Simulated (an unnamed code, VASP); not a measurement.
# Cross-check of AlH3 (Pnnm (measured, COD) AlH3, size series) between VASP and the unnamed code, part 2 of 2

Wanted: the spread between two codes on one cell, functional and k mesh. Of the first pair: The structure shown is the start of the unnamed-code relaxation below; VASP solves that cell, so the two are compared at the walk's first step.

VASP 6.6.1 and the unnamed code.

So far: Set-up; the unnamed code: relaxation, PBEsol; VASP: single point, PBEsol, start cell, pair 1.

## 3. VASP: single point, PBEsol, start cell, pair 1 (continued)

Level of this step: PBEsol; plane waves and PAW (Al, H) (VASP).

Numbers of over 12 decimals in the logs are rounded to 6 here.

From OUTCAR (step 3):

```text
  FREE ENERGIE OF THE ION-ELECTRON SYSTEM (eV)
  ---------------------------------------------------
  free  energy   TOTEN  =      -666.9376952058 eV

  energy  without entropy=     -666.9376952058  energy(sigma->0) =     -666.93769521
```

The run ends at a pressure of 0.12 GPa, with forces up to 0.095 eV/Å.

## 4. Side by side

Known differences besides the potentials themselves: the cutoff is 420 eV in the unnamed code and 400 eV in VASP (PREC = Accurate, projectors in real space); the unnamed code makes its cores anew for this functional, VASP keeps those of its PBE data sets. Total energies have different zeros and are not compared.

Forces on 7 of the 192 atoms, those with the largest forces and the largest differences (eV/Å; atoms numbered as in POSCAR):

```csv
atom,"unnamed code x, y, z","VASP x, y, z"
H59,"0.082, 0.023, 0.000","0.089, 0.033, 0.000"
H60,"-0.082, -0.023, 0.000","-0.089, -0.033, 0.000"
H61,"-0.082, 0.023, 0.000","-0.089, 0.033, 0.000"
H62,"0.082, -0.023, 0.000","0.089, -0.033, 0.000"
H114,"-0.082, -0.023, 0.000","-0.089, -0.033, 0.000"
H115,"-0.082, 0.023, 0.000","-0.089, 0.033, 0.000"
H116,"0.082, -0.023, 0.000","0.089, -0.033, 0.000"
```

The forces differ by 3.9 meV/Å r.m.s., which is 11.1 % of the r.m.s. force of 0.035 eV/Å (both taken over all components).

## 5. The unnamed code: relaxation, PBEsol

This run makes the geometry at which the two programs are then compared.

The structure compared here is the end of the unnamed-code relaxation.

This is the run of step 2 again, met here at its other cell.

## 6. VASP: single point, PBEsol, relaxed atoms in a fixed cell, pair 2

The same cell, functional, mesh and smearing now go to VASP, with its own data sets.

File INCAR:

```
SYSTEM = AlH3
PREC = Accurate
ENCUT = 500
EDIFF = 1E-06
NELM = 120
ISMEAR = -1
SIGMA = 0.025
LREAL = Auto
ALGO = Normal
GGA = PS
NBANDS = 278
LORBIT = 11
LWAVE = .FALSE.
LCHARG = .FALSE.
ISIF = 2
LASPH = .TRUE.
GGA_COMPAT = .FALSE.
EFERMI = MIDGAP
```

File POSCAR:

```
AlH3
1.0
   10.7026600000      0.0000000000      0.0000000000
    0.0000000000     14.7151600000      0.0000000000
    0.0000000000      0.0000000000     11.5624900000
Al H
48 144
Direct
    0.0000000000      0.0000000000      0.2500000000
    0.2500000000      0.2500000000      0.0000000000
    0.3947700000      0.0434700000      0.0000000000
    0.1052300000      0.4565300000      0.0000000000
    0.3552300000      0.2934700000      0.2500000000
    0.1447700000      0.2065300000      0.2500000000
    0.0000000000      0.0000000000      0.7500000000
    0.2500000000      0.2500000000      0.5000000000
    0.3947700000      0.0434700000      0.5000000000
    0.1052300000      0.4565300000      0.5000000000
    0.3552300000      0.2934700000      0.7500000000
    0.1447700000      0.2065300000      0.7500000000
    0.0000000000      0.5000000000      0.2500000000
    0.2500000000      0.7500000000      0.0000000000
    0.3947700000      0.5434700000      0.0000000000
    0.1052300000      0.9565300000      0.0000000000
    0.3552300000      0.7934700000      0.2500000000
    0.1447700000      0.7065300000      0.2500000000
    0.0000000000      0.5000000000      0.7500000000
    0.2500000000      0.7500000000      0.5000000000
    0.3947700000      0.5434700000      0.5000000000
    0.1052300000      0.9565300000      0.5000000000
    0.3552300000      0.7934700000      0.7500000000
    0.1447700000      0.7065300000      0.7500000000
    0.5000000000      0.0000000000      0.2500000000
    0.7500000000      0.2500000000      0.0000000000
    0.8947700000      0.0434700000      0.0000000000
    0.6052300000      0.4565300000      0.0000000000
    0.8552300000      0.2934700000      0.2500000000
    0.6447700000      0.2065300000      0.2500000000
[... 156 atom lines left out ...]
    0.6982900000      0.8200500000      0.7500000000
    0.8017100000      0.6799500000      0.7500000000
    0.8402700000      0.6520300000      0.5000000000
    0.6597300000      0.8479700000      0.5000000000
    0.9097300000      0.9020300000      0.7500000000
    0.5902700000      0.5979700000      0.7500000000
```

File KPOINTS:

```
Automatic mesh
0
Gamma
1 1 1
0 0 0
```

PAW data sets: Al and H (PBE family, release 64).

On the command line:

```bash
> export OMP_NUM_THREADS=3
> mpirun -np 1 vasp_gam
```

Log:

```text
[banner, memory and clock lines left out]
running    1 mpi-ranks, on    1 nodes
[...]
Offloading initialized ...    1 GPUs detected
[...]
[... a notice as in an earlier step ...]

 LDA part: xc-table for (Slater+PW92), standard interpolation
 POSCAR, INCAR and KPOINTS ok, starting setup
[...]
entering main loop
       N       E                     dE             d eps       ncg     rms          rms(c)
DAV:   1     0.967292288904E+03    0.96729E+03   -0.11253E+05   556   0.862E+02
DAV:   2    -0.486637998428E+03   -0.14539E+04   -0.12441E+04   832   0.163E+02
DAV:   3    -0.696225814919E+03   -0.20959E+03   -0.20494E+03   680   0.549E+01
DAV:   4    -0.702280231347E+03   -0.60544E+01   -0.60427E+01   672   0.995E+00
[...]
DAV:  13    -0.667375262918E+03   -0.75023E-05   -0.40794E-05   688   0.105E-02    0.736E-03
DAV:  14    -0.667375268626E+03   -0.57087E-05   -0.12177E-05   608   0.490E-03    0.297E-03
DAV:  15    -0.667375268680E+03   -0.54019E-07   -0.75584E-07   528   0.156E-03
   1 F= -.66737527E+03 E0= -.66737527E+03  d E =0.000000E+00
```

Hardware: 1 × NVIDIA H100 80GB HBM3 (shared with other runs) with 1 MPI rank × 3 threads of AMD EPYC 7R13 (Zen 3), shared host.

OUTCAR, selected parts (step 6):

```text
  FREE ENERGIE OF THE ION-ELECTRON SYSTEM (eV)
  ---------------------------------------------------
  free  energy   TOTEN  =      -667.3752686803 eV

  energy  without entropy=     -667.3752686803  energy(sigma->0) =     -667.37526868
```

The run ends at a pressure of 0.31 GPa, with forces up to 0.026 eV/Å.

## 7. Side by side

What differs besides the data sets and the points named for the pairs above, as far as they apply: the cutoff is 420 eV in the unnamed code and 500 eV in VASP (PREC = Accurate, projectors in real space). Total energies have different zeros and are not compared.

Both answers:

```csv
quantity,unnamed code,VASP,difference
pressure (GPa),0.48,0.31,+0.16
gap on the k mesh (eV),3.235,3.239,-0.003
```

The largest component of a force difference here is 2 meV/Å. A gap on the mesh is an upper bound, since the band edges may lie between its points.

## 8. Results

| Item | Value |
| --- | --- |
| r.m.s. force difference (single point, PBEsol, start cell, pair 1) | 3.9 meV/Å |
| difference in gap on the k mesh (single point, PBEsol, relaxed atoms in a fixed cell, pair 2) | -0.0033 eV |

**Reading.** The r.m.s. force difference is 3.9 meV/Å (single point, PBEsol, start cell, pair 1), within the 12 meV/Å picked in this series as the mark of a large difference. VASP runs on this material, other cells and data sets included, that failed, so that no pair exists: single point, PBEsol (refused). Such differences can come from data sets, numerical settings and the points named under the comparisons, not from the functional's error against experiment.

[Lines on the potential files, build, host, timing and source positions are cut from VASP's logs without a mark.]

[Logs are printed without paths, hosts, clocks, repeated set-up lines and the standing remarks that a program may print on its own settings, such as how far it seeks lower states.]

[Hosts, paths, dates, database ids (printed as entryN), source tags and the programs' standing remarks are cut or masked in the printed files.]

[VASP runs that did not converge can be left out without a line of their own.]
